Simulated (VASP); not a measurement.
# SnSe2: molecular dynamics, part 2 of 5

How do the atoms of SnSe2 move at these temperatures? The start is a cell from a database of measured crystal structures.

VASP 6.6.1; PBE; plane waves and PAW (Sn, Se).

So far. Step 2 (Relax the host): An edge changed by 14 % against the database cell. Without a dispersion term, weakly bound directions of a crystal swell by this much or more. Step 3 (Relax the host again, on a new basis): The start already met the threshold, so nothing moved.

## 4. Molecular dynamics, ensemble langevin, n steps 150

System of this step: SnSe2. The structure is trigonal, space group P-3m1 (No. 164). The conventional cell has a = 3.875 Å, b = 3.875 Å, c = 7.004 Å, α = 90.00°, β = 90.00°, γ = 120.00°. Nearest to Sn lie 6 Se at 2.74 Å. Nearest to Se lie 3 Sn at 2.74 Å. Farther neighbours and most contacts between anions are not listed.

Few k-points, a looser threshold and, at fixed cell, a modest cutoff make many steps affordable, at some cost in the accuracy of forces and more in that of pressure. The electronic smearing is set to the highest ionic temperature of the stage, and to no less than 300 K.

The input, INCAR:

```
SYSTEM = SnSe2
PREC = Normal
ENCUT = 220
EDIFF = 1E-04
NELM = 120
ISMEAR = -1
SIGMA = 0.1723
LREAL = Auto
ALGO = VeryFast
GGA = PE
NBANDS = 124
LWAVE = .FALSE.
LCHARG = .FALSE.
NCORE = 4
LASPH = .TRUE.
IBRION = 0
NSW = 150
POTIM = 2
TEBEG = 2000
TEEND = 2000
ISYM = 0
ISIF = 2
NELMIN = 4
MAXMIX = 40
NBLOCK = 1
RANDOM_SEED = 406380 0 0
NWRITE = 1
MDALGO = 3
LANGEVIN_GAMMA = 10 10
```

The input, POSCAR:

```
SnSe2
1.0
   -5.8127346489      3.3559839142      7.0037661406
    5.8127346489     -3.3559839142      7.0037661406
    5.8127346489     10.0679517426    -21.0112984218
Sn Se
12 24
Direct
    0.0000000000      0.0000000000      0.0000000000
    0.5000000000      0.5000000000      0.0000000000
    0.5000000000      0.0000000000      0.1666666667
    0.0000000000      0.5000000000      0.1666666667
    0.0000000000      0.0000000000      0.3333333333
    0.5000000000      0.5000000000      0.3333333333
    0.5000000000      0.0000000000      0.5000000000
    0.0000000000      0.5000000000      0.5000000000
    0.0000000000      0.0000000000      0.6666666667
    0.5000000000      0.5000000000      0.6666666667
    0.5000000000      0.0000000000      0.8333333333
    0.0000000000      0.5000000000      0.8333333333
    0.5531926721      0.7198593389      0.1666666667
    0.0531926721      0.2198593389      0.1666666667
    0.0531926721      0.7198593389      0.3333333333
    0.5531926721      0.2198593389      0.3333333333
    0.5531926721      0.7198593389      0.5000000000
    0.0531926721      0.2198593389      0.5000000000
    0.0531926722      0.7198593389      0.6666666667
    0.5531926721      0.2198593389      0.6666666667
    0.5531926722      0.7198593389      0.8333333333
    0.0531926722      0.2198593389      0.8333333333
    0.0531926722      0.7198593389      0.0000000000
    0.5531926721      0.2198593389      0.0000000000
    0.4468073278      0.2801406612      0.1666666667
    0.9468073278      0.7801406612      0.1666666667
    0.9468073278      0.2801406612      0.3333333333
    0.4468073278      0.7801406612      0.3333333333
    0.4468073278      0.2801406612      0.5000000000
    0.9468073278      0.7801406612      0.5000000000
    0.9468073278      0.2801406612      0.6666666667
    0.4468073279      0.7801406612      0.6666666667
    0.4468073279      0.2801406612      0.8333333333
    0.9468073278      0.7801406612      0.8333333333
    0.9468073279      0.2801406612      0.0000000000
    0.4468073279      0.7801406612      0.0000000000
```

The input, KPOINTS:

```
Automatic mesh
0
Gamma
1 1 1
0 0 0
```

PAW data sets: Sn and Se (PBE family, release 64).

Started as:

```console
mpirun -np 4 vasp_gam
```

Output:

```text
[banner, memory and clock lines left out]
running    4 mpi-ranks, on    1 nodes
 distrk:  each k-point on    4 cores,    1 groups
 distr:  one band on    4 cores,    1 groups

 POSCAR found type information on POSCAR SnSe
 POSCAR found :  2 types and      36 ions
 LDA part: xc-table for (Slater+PW92), standard interpolation
 POSCAR, INCAR and KPOINTS ok, starting setup
 FFT: planning ... GRIDC
 FFT: planning ... GRID_SOFT
 FFT: planning ... GRID
 WAVECAR not read
 prediction of wavefunctions initialized - no I/O
 entering main loop
       N       E                     dE             d eps       ncg     rms          rms(c)
RMM:   1     0.183202450292E+04    0.18320E+04   -0.37665E+04   124   0.576E+02
RMM:   2     0.649901735078E+03   -0.11821E+04   -0.12170E+04   124   0.165E+02
RMM:   3     0.226589713145E+03   -0.42331E+03   -0.51075E+03   124   0.105E+02
RMM:   4     0.176187291130E+02   -0.20897E+03   -0.20952E+03   124   0.800E+01
RMM:   5    -0.718000123729E+02   -0.89419E+02   -0.79263E+02   124   0.456E+01
RMM:   6    -0.110519847185E+03   -0.38720E+02   -0.31614E+02   124   0.301E+01
RMM:   7    -0.128155487063E+03   -0.17636E+02   -0.14447E+02   124   0.177E+01
RMM:   8    -0.138396293765E+03   -0.10241E+02   -0.73146E+01   124   0.124E+01
RMM:   9    -0.145086834546E+03   -0.66905E+01   -0.60662E+01   277   0.779E+00
RMM:  10    -0.145939371774E+03   -0.85254E+00   -0.82518E+00   290   0.269E+00
RMM:  11    -0.146065526002E+03   -0.12615E+00   -0.96651E-01   305   0.102E+00
RMM:  12    -0.146080785599E+03   -0.15260E-01   -0.12460E-01   292   0.359E-01    0.168E+01
RMM:  13    -0.143027007642E+03    0.30538E+01   -0.67093E+00   379   0.349E+00    0.104E+01
RMM:  14    -0.142573596524E+03    0.45341E+00   -0.16596E+00   323   0.204E+00    0.284E+00
RMM:  15    -0.142534741466E+03    0.38855E-01   -0.11826E-01   249   0.687E-01    0.445E-01
RMM:  16    -0.142539730292E+03   -0.49888E-02   -0.53602E-02   255   0.392E-01    0.216E-01
RMM:  17    -0.142539296958E+03    0.43333E-03   -0.77496E-03   251   0.184E-01    0.423E-02
RMM:  18    -0.142539464347E+03   -0.16739E-03   -0.16373E-03   253   0.685E-02    0.359E-02
RMM:  19    -0.142539521312E+03   -0.56966E-04   -0.27535E-04   158   0.303E-02
      1 T=  1986. E= -.13329806E+03 F= -.14253952E+03 E0= -.14215583E+03  EK= 0.92415E+01 SP= 0.00E+00 SK= 0.00E+00
 bond charge predicted
       N       E                     dE             d eps       ncg     rms          rms(c)
RMM:   1    -0.142469618378E+03    0.69846E-01   -0.49693E+00   248   0.411E+00    0.417E-01
RMM:   2    -0.142502520151E+03   -0.32902E-01   -0.43946E-01   248   0.154E+00    0.191E-01
RMM:   3    -0.142513270203E+03   -0.10750E-01   -0.11208E-01   278   0.630E-01    0.218E-01
RMM:   4    -0.142513608130E+03   -0.33793E-03   -0.14452E-02   275   0.246E-01    0.187E-01
RMM:   5    -0.142513524036E+03    0.84094E-04   -0.14906E-02   248   0.204E-01    0.116E-01
RMM:   6    -0.142512917210E+03    0.60683E-03   -0.11485E-03   235   0.738E-02    0.760E-02
RMM:   7    -0.142512559627E+03    0.35758E-03   -0.20188E-03   247   0.712E-02    0.191E-02
RMM:   8    -0.142512586171E+03   -0.26544E-04   -0.27920E-04   165   0.330E-02
      2 T=  2025. E= -.13309165E+03 F= -.14251259E+03 E0= -.14212560E+03  EK= 0.94209E+01 SP= 0.00E+00 SK= 0.00E+00
[... from here on, the cycles between the ionic steps are left out ...]
      3 T=  2040. E= -.13294665E+03 F= -.14243778E+03 E0= -.14204414E+03  EK= 0.94911E+01 SP= 0.00E+00 SK= 0.00E+00
      5 T=  1985. E= -.13291972E+03 F= -.14215799E+03 E0= -.14174153E+03  EK= 0.92383E+01 SP= 0.00E+00 SK= 0.00E+00
      7 T=  1783. E= -.13342332E+03 F= -.14172184E+03 E0= -.14127255E+03  EK= 0.82985E+01 SP= 0.00E+00 SK= 0.00E+00
      9 T=  1624. E= -.13362123E+03 F= -.14117788E+03 E0= -.14069315E+03  EK= 0.75566E+01 SP= 0.00E+00 SK= 0.00E+00
     11 T=  1550. E= -.13334081E+03 F= -.14055461E+03 E0= -.14003321E+03  EK= 0.72138E+01 SP= 0.00E+00 SK= 0.00E+00
     13 T=  1474. E= -.13303602E+03 F= -.13989551E+03 E0= -.13933479E+03  EK= 0.68595E+01 SP= 0.00E+00 SK= 0.00E+00
     15 T=  1317. E= -.13316370E+03 F= -.13929050E+03 E0= -.13869096E+03  EK= 0.61268E+01 SP= 0.00E+00 SK= 0.00E+00
     17 T=  1219. E= -.13299544E+03 F= -.13866777E+03 E0= -.13802993E+03  EK= 0.56723E+01 SP= 0.00E+00 SK= 0.00E+00
     19 T=  1101. E= -.13300780E+03 F= -.13813319E+03 E0= -.13745873E+03  EK= 0.51254E+01 SP= 0.00E+00 SK= 0.00E+00
     21 T=  1046. E= -.13278093E+03 F= -.13764824E+03 E0= -.13694120E+03  EK= 0.48673E+01 SP= 0.00E+00 SK= 0.00E+00
     23 T=  1046. E= -.13231699E+03 F= -.13718348E+03 E0= -.13645188E+03  EK= 0.48665E+01 SP= 0.00E+00 SK= 0.00E+00
     25 T=  1055. E= -.13186049E+03 F= -.13676752E+03 E0= -.13600986E+03  EK= 0.49070E+01 SP= 0.00E+00 SK= 0.00E+00
     27 T=  1071. E= -.13153451E+03 F= -.13651969E+03 E0= -.13573588E+03  EK= 0.49852E+01 SP= 0.00E+00 SK= 0.00E+00
     29 T=  1076. E= -.13140836E+03 F= -.13641378E+03 E0= -.13560619E+03  EK= 0.50054E+01 SP= 0.00E+00 SK= 0.00E+00
     31 T=  1172. E= -.13096604E+03 F= -.13642002E+03 E0= -.13559297E+03  EK= 0.54540E+01 SP= 0.00E+00 SK= 0.00E+00
     33 T=  1163. E= -.13106146E+03 F= -.13647275E+03 E0= -.13562868E+03  EK= 0.54113E+01 SP= 0.00E+00 SK= 0.00E+00
     35 T=  1244. E= -.13077539E+03 F= -.13656238E+03 E0= -.13570329E+03  EK= 0.57870E+01 SP= 0.00E+00 SK= 0.00E+00
     37 T=  1398. E= -.13017446E+03 F= -.13667989E+03 E0= -.13580782E+03  EK= 0.65054E+01 SP= 0.00E+00 SK= 0.00E+00
     39 T=  1514. E= -.12976576E+03 F= -.13681185E+03 E0= -.13592964E+03  EK= 0.70461E+01 SP= 0.00E+00 SK= 0.00E+00
     41 T=  1553. E= -.12970051E+03 F= -.13692561E+03 E0= -.13603583E+03  EK= 0.72251E+01 SP= 0.00E+00 SK= 0.00E+00
     43 T=  1574. E= -.12958713E+03 F= -.13690964E+03 E0= -.13600872E+03  EK= 0.73225E+01 SP= 0.00E+00 SK= 0.00E+00
     45 T=  1450. E= -.13002982E+03 F= -.13677603E+03 E0= -.13586415E+03  EK= 0.67462E+01 SP= 0.00E+00 SK= 0.00E+00
     47 T=  1366. E= -.13020476E+03 F= -.13655920E+03 E0= -.13563493E+03  EK= 0.63544E+01 SP= 0.00E+00 SK= 0.00E+00
     49 T=  1282. E= -.13027820E+03 F= -.13624208E+03 E0= -.13530704E+03  EK= 0.59639E+01 SP= 0.00E+00 SK= 0.00E+00
     51 T=  1325. E= -.12975049E+03 F= -.13591469E+03 E0= -.13497321E+03  EK= 0.61642E+01 SP= 0.00E+00 SK= 0.00E+00
     53 T=  1424. E= -.12897807E+03 F= -.13560661E+03 E0= -.13466120E+03  EK= 0.66285E+01 SP= 0.00E+00 SK= 0.00E+00
     55 T=  1334. E= -.12920077E+03 F= -.13540719E+03 E0= -.13445960E+03  EK= 0.62064E+01 SP= 0.00E+00 SK= 0.00E+00
     57 T=  1488. E= -.12838394E+03 F= -.13530656E+03 E0= -.13435677E+03  EK= 0.69226E+01 SP= 0.00E+00 SK= 0.00E+00
     59 T=  1457. E= -.12850221E+03 F= -.13528135E+03 E0= -.13432977E+03  EK= 0.67791E+01 SP= 0.00E+00 SK= 0.00E+00
     61 T=  1369. E= -.12893685E+03 F= -.13530781E+03 E0= -.13435162E+03  EK= 0.63710E+01 SP= 0.00E+00 SK= 0.00E+00
     63 T=  1529. E= -.12824353E+03 F= -.13536022E+03 E0= -.13439810E+03  EK= 0.71167E+01 SP= 0.00E+00 SK= 0.00E+00
     65 T=  1577. E= -.12804210E+03 F= -.13538043E+03 E0= -.13440942E+03  EK= 0.73383E+01 SP= 0.00E+00 SK= 0.00E+00
     67 T=  1767. E= -.12717977E+03 F= -.13540286E+03 E0= -.13442449E+03  EK= 0.82231E+01 SP= 0.00E+00 SK= 0.00E+00
     69 T=  1823. E= -.12685185E+03 F= -.13533719E+03 E0= -.13435014E+03  EK= 0.84853E+01 SP= 0.00E+00 SK= 0.00E+00
     71 T=  1902. E= -.12634812E+03 F= -.13519986E+03 E0= -.13420716E+03  EK= 0.88517E+01 SP= 0.00E+00 SK= 0.00E+00
     73 T=  2003. E= -.12568102E+03 F= -.13500286E+03 E0= -.13400739E+03  EK= 0.93218E+01 SP= 0.00E+00 SK= 0.00E+00
     75 T=  1996. E= -.12542124E+03 F= -.13470783E+03 E0= -.13370907E+03  EK= 0.92866E+01 SP= 0.00E+00 SK= 0.00E+00
     77 T=  1947. E= -.12528427E+03 F= -.13434614E+03 E0= -.13334572E+03  EK= 0.90619E+01 SP= 0.00E+00 SK= 0.00E+00
     79 T=  1880. E= -.12521461E+03 F= -.13396451E+03 E0= -.13296595E+03  EK= 0.87499E+01 SP= 0.00E+00 SK= 0.00E+00
     81 T=  1776. E= -.12534806E+03 F= -.13361351E+03 E0= -.13261701E+03  EK= 0.82655E+01 SP= 0.00E+00 SK= 0.00E+00
     83 T=  1757. E= -.12521857E+03 F= -.13339539E+03 E0= -.13240117E+03  EK= 0.81768E+01 SP= 0.00E+00 SK= 0.00E+00
     85 T=  1769. E= -.12504849E+03 F= -.13327871E+03 E0= -.13228414E+03  EK= 0.82302E+01 SP= 0.00E+00 SK= 0.00E+00
     87 T=  1785. E= -.12498070E+03 F= -.13328773E+03 E0= -.13229408E+03  EK= 0.83070E+01 SP= 0.00E+00 SK= 0.00E+00
     89 T=  1833. E= -.12477352E+03 F= -.13330119E+03 E0= -.13230741E+03  EK= 0.85277E+01 SP= 0.00E+00 SK= 0.00E+00
     91 T=  1962. E= -.12417279E+03 F= -.13330096E+03 E0= -.13230620E+03  EK= 0.91282E+01 SP= 0.00E+00 SK= 0.00E+00
     93 T=  1860. E= -.12460476E+03 F= -.13325971E+03 E0= -.13226522E+03  EK= 0.86550E+01 SP= 0.00E+00 SK= 0.00E+00
     95 T=  1837. E= -.12464751E+03 F= -.13319628E+03 E0= -.13220635E+03  EK= 0.85488E+01 SP= 0.00E+00 SK= 0.00E+00
     97 T=  1767. E= -.12483436E+03 F= -.13305567E+03 E0= -.13207199E+03  EK= 0.82213E+01 SP= 0.00E+00 SK= 0.00E+00
     99 T=  1673. E= -.12517362E+03 F= -.13296044E+03 E0= -.13198042E+03  EK= 0.77868E+01 SP= 0.00E+00 SK= 0.00E+00
    101 T=  1625. E= -.12527266E+03 F= -.13283395E+03 E0= -.13185358E+03  EK= 0.75613E+01 SP= 0.00E+00 SK= 0.00E+00
    103 T=  1563. E= -.12546069E+03 F= -.13273419E+03 E0= -.13175257E+03  EK= 0.72735E+01 SP= 0.00E+00 SK= 0.00E+00
    105 T=  1691. E= -.12479458E+03 F= -.13266286E+03 E0= -.13168089E+03  EK= 0.78683E+01 SP= 0.00E+00 SK= 0.00E+00
    107 T=  1586. E= -.12520152E+03 F= -.13258040E+03 E0= -.13160076E+03  EK= 0.73789E+01 SP= 0.00E+00 SK= 0.00E+00
    109 T=  1507. E= -.12549265E+03 F= -.13250669E+03 E0= -.13153234E+03  EK= 0.70140E+01 SP= 0.00E+00 SK= 0.00E+00
    111 T=  1486. E= -.12553392E+03 F= -.13244944E+03 E0= -.13148009E+03  EK= 0.69155E+01 SP= 0.00E+00 SK= 0.00E+00
    113 T=  1410. E= -.12589784E+03 F= -.13245942E+03 E0= -.13149739E+03  EK= 0.65616E+01 SP= 0.00E+00 SK= 0.00E+00
    115 T=  1483. E= -.12563805E+03 F= -.13253885E+03 E0= -.13158377E+03  EK= 0.69008E+01 SP= 0.00E+00 SK= 0.00E+00
    117 T=  1603. E= -.12522241E+03 F= -.13268037E+03 E0= -.13173329E+03  EK= 0.74580E+01 SP= 0.00E+00 SK= 0.00E+00
    119 T=  1564. E= -.12556010E+03 F= -.13283800E+03 E0= -.13189921E+03  EK= 0.72779E+01 SP= 0.00E+00 SK= 0.00E+00
    121 T=  1636. E= -.12533911E+03 F= -.13295331E+03 E0= -.13201905E+03  EK= 0.76142E+01 SP= 0.00E+00 SK= 0.00E+00
    123 T=  1654. E= -.12536979E+03 F= -.13306425E+03 E0= -.13213179E+03  EK= 0.76945E+01 SP= 0.00E+00 SK= 0.00E+00
    125 T=  1696. E= -.12526246E+03 F= -.13315491E+03 E0= -.13222309E+03  EK= 0.78925E+01 SP= 0.00E+00 SK= 0.00E+00
    127 T=  1634. E= -.12558657E+03 F= -.13318850E+03 E0= -.13225919E+03  EK= 0.76019E+01 SP= 0.00E+00 SK= 0.00E+00
    129 T=  1709. E= -.12521588E+03 F= -.13316766E+03 E0= -.13223920E+03  EK= 0.79518E+01 SP= 0.00E+00 SK= 0.00E+00
    131 T=  1757. E= -.12494565E+03 F= -.13312027E+03 E0= -.13219357E+03  EK= 0.81746E+01 SP= 0.00E+00 SK= 0.00E+00
    133 T=  1875. E= -.12431480E+03 F= -.13303929E+03 E0= -.13211618E+03  EK= 0.87245E+01 SP= 0.00E+00 SK= 0.00E+00
    135 T=  1734. E= -.12487505E+03 F= -.13294448E+03 E0= -.13202493E+03  EK= 0.80694E+01 SP= 0.00E+00 SK= 0.00E+00
    137 T=  1596. E= -.12544284E+03 F= -.13286973E+03 E0= -.13195361E+03  EK= 0.74269E+01 SP= 0.00E+00 SK= 0.00E+00
    139 T=  1598. E= -.12534536E+03 F= -.13278066E+03 E0= -.13186718E+03  EK= 0.74353E+01 SP= 0.00E+00 SK= 0.00E+00
    141 T=  1692. E= -.12478708E+03 F= -.13265913E+03 E0= -.13174986E+03  EK= 0.78721E+01 SP= 0.00E+00 SK= 0.00E+00
    143 T=  1867. E= -.12379527E+03 F= -.13248335E+03 E0= -.13157650E+03  EK= 0.86881E+01 SP= 0.00E+00 SK= 0.00E+00
    145 T=  1878. E= -.12353955E+03 F= -.13228040E+03 E0= -.13137566E+03  EK= 0.87408E+01 SP= 0.00E+00 SK= 0.00E+00
    147 T=  1903. E= -.12318586E+03 F= -.13204252E+03 E0= -.13114323E+03  EK= 0.88567E+01 SP= 0.00E+00 SK= 0.00E+00
    149 T=  1722. E= -.12374068E+03 F= -.13175610E+03 E0= -.13086052E+03  EK= 0.80154E+01 SP= 0.00E+00 SK= 0.00E+00
 bond charge predicted
 prediction of wavefunctions
       N       E                     dE             d eps       ncg     rms          rms(c)
RMM:   1    -0.131609237215E+03    0.14683E+00   -0.18691E-01   248   0.803E-01    0.935E-02
RMM:   2    -0.131610506560E+03   -0.12693E-02   -0.17225E-02   254   0.305E-01    0.517E-02
RMM:   3    -0.131610927894E+03   -0.42133E-03   -0.45735E-03   281   0.129E-01    0.477E-02
RMM:   4    -0.131610926566E+03    0.13283E-05   -0.60819E-04   223   0.499E-02
    150 T=  1644. E= -.12395980E+03 F= -.13161093E+03 E0= -.13071630E+03  EK= 0.76511E+01 SP= 0.00E+00 SK= 0.00E+00
 bond charge predicted
 prediction of wavefunctions
 wavefunctions rotated
```

The job ended after 9.4 min (4 MPI ranks of AMD EPYC 9R45, shared host; peak memory 0.67 GiB).

From OUTCAR (step 4):

```text
 Found      1 irreducible k-points:

   k-points           NKPTS =      1   k-points in BZ     NKDIM =      1   number of bands    NBANDS=    124

   dimension x,y,z NGX =    36 NGY =   36 NGZ =   90
   dimension x,y,z NGXF=    72 NGYF=   72 NGZF=  180

   ENCUT  =  220.0 eV  16.17 Ry    4.02 a.u.  11.73 11.73 29.04*2*pi/ulx,y,z

   NELECT =     192.0000    total number of electrons

 E-fermi :   2.4476

 k-point     1 :       0.0000    0.0000    0.0000
  band No.  band energies     occupation
    ...
     93       2.0295      1.83769
     94       2.1221      1.73736
     95       2.2319      1.55532
     96       2.3712      1.21825
     97       2.4530      0.98455
     98       2.6628      0.44575
     99       2.7880      0.24355
    100       2.8670      0.16127
    101       2.9343      0.11201
    102       3.0702      0.05251
    ...

  Total        3.1491761      4.1992537    -17.4721801     -0.9139240     -1.0830768      3.6594453
  in kB        4.6162097      6.1554627    -25.6115398     -1.3396726     -1.5876246      5.3641863
  external PRESSURE =      -4.9466224 kB  Pullay stress =       0.0000000 kB

  energy-cutoff  :      220.00
  volume of cell :     1093.00
      direct lattice vectors                 reciprocal lattice vectors
    -5.812734649  3.355983914  7.003766141     0.000000000  0.148987603  0.071390162
     5.812734649 -3.355983914  7.003766141     0.129027049  0.074493802  0.071390162
     5.812734649 10.067951743-21.011298422     0.043009016  0.074493802  0.000000000

 POSITION                                       TOTAL-FORCE (eV/Angst)
 -----------------------------------------------------------------------------------
      5.93686      9.54834     -7.38476         0.474287      1.343837     -0.062839
      0.33003      0.24685      6.47157         0.360808     -0.312270     -0.752823
      3.82175     -0.37912      6.20963         0.023318     -0.123925      0.330369
     -2.10376      3.08294      7.07706         0.550310      0.131321     -0.076558
      2.09381      3.46203     -6.39520        -0.843794     -0.396820     -1.087934
      2.27311      3.01863     -0.32620         0.038611      0.263538      0.051407
      5.86065      2.95014     -0.15047         0.572967      0.233534      0.335671
      0.38734      6.52717     -0.07977        -1.228871     -1.103769     -0.921203
      3.85589      6.90492    -13.71645         0.450263     -0.480650     -0.196932
      4.33536      6.51297     -6.65974        -1.453061     -0.331225     -0.236481
      7.70813      6.47684     -6.94068         1.985889     -0.409825      1.091807
      7.43324      6.83063    -13.67495         0.170591     -1.149319     -0.601083
      2.63376      2.37033      4.92775         0.027903     -1.025653      0.158560
     -3.68257      4.18363      4.91242        -0.611593     -0.601232      1.018093
     -0.00356      3.78611      5.46158         0.002088      0.502167      0.393242
      0.48806      5.47904     -3.04183         0.164479      0.113380      0.219097
      4.27255      3.84583     -1.96141        -0.729098      0.492273      0.098575
      3.30583      4.59083     -9.10247         0.475533      0.647716      0.337099
      7.81952      4.31084     -8.86849         0.051858     -0.163373     -0.070388
      1.98695      7.86563     -8.34029         0.192113     -0.783339      0.265344
      6.00952      7.20991     -8.60553        -0.560016      0.429820     -1.565265
      0.35654     10.82006     -8.96670        -0.520390      0.563300      0.942295
      3.65247     10.17303     -8.65605         0.068903      1.217486     -0.430232
      4.18528     10.88286    -16.25502        -0.675981      0.336134      0.637830
     -0.98326      1.01969      1.64595         0.108432      0.308486      0.181067
      0.39651      1.85977      8.72516        -0.691623      0.777090     -0.042820
      4.07261      2.57287     -5.16546         0.857233     -1.136560     -0.063265
      4.17327      2.11095      1.81826        -0.327135     -0.292785     -0.780981
      2.29015      5.53467     -4.91434        -0.623607      0.999793      0.673389
      1.49018      5.14855      1.78973         1.105368     -0.165102     -0.358356
     -0.16771      8.93175     -5.25169        -0.017446     -0.551061      0.290950
      6.05711      4.92500     -5.22591         0.400395      1.425838      0.525460
      4.67024      9.36579    -12.31558         0.275301     -0.738254     -0.132891
      4.01586      8.69567     -5.09658        -0.390906      0.605111      0.295755
     -3.96490      2.29546      8.95127        -0.043990     -0.489097     -0.989170
      7.19228      8.96829    -12.12690         0.353543     -0.141714      0.537629
 -----------------------------------------------------------------------------------
    total drift:                               -0.007318     -0.005150      0.014420

  FREE ENERGIE OF THE ION-ELECTRON SYSTEM (eV)
  ---------------------------------------------------
  free  energy   TOTEN  =      -131.6109265657 eV

  energy  without entropy=     -129.8216709980  energy(sigma->0) =     -130.71629878

[... 3 further parts left out ...]
```

(Part 2 of 5 ends here.)

[Lines on the potential files, build, host, timing and source positions are cut from VASP's logs without a mark.]

[Logs are printed without paths, hosts, clocks, repeated set-up lines and the standing remarks that a program may print on its own settings, such as how far it seeks lower states.]

[Hosts, paths, dates, database ids (printed as entryN), source tags and the programs' standing remarks are cut or masked in the printed files.]

[Runs that stopped without an error message from VASP are left out.]
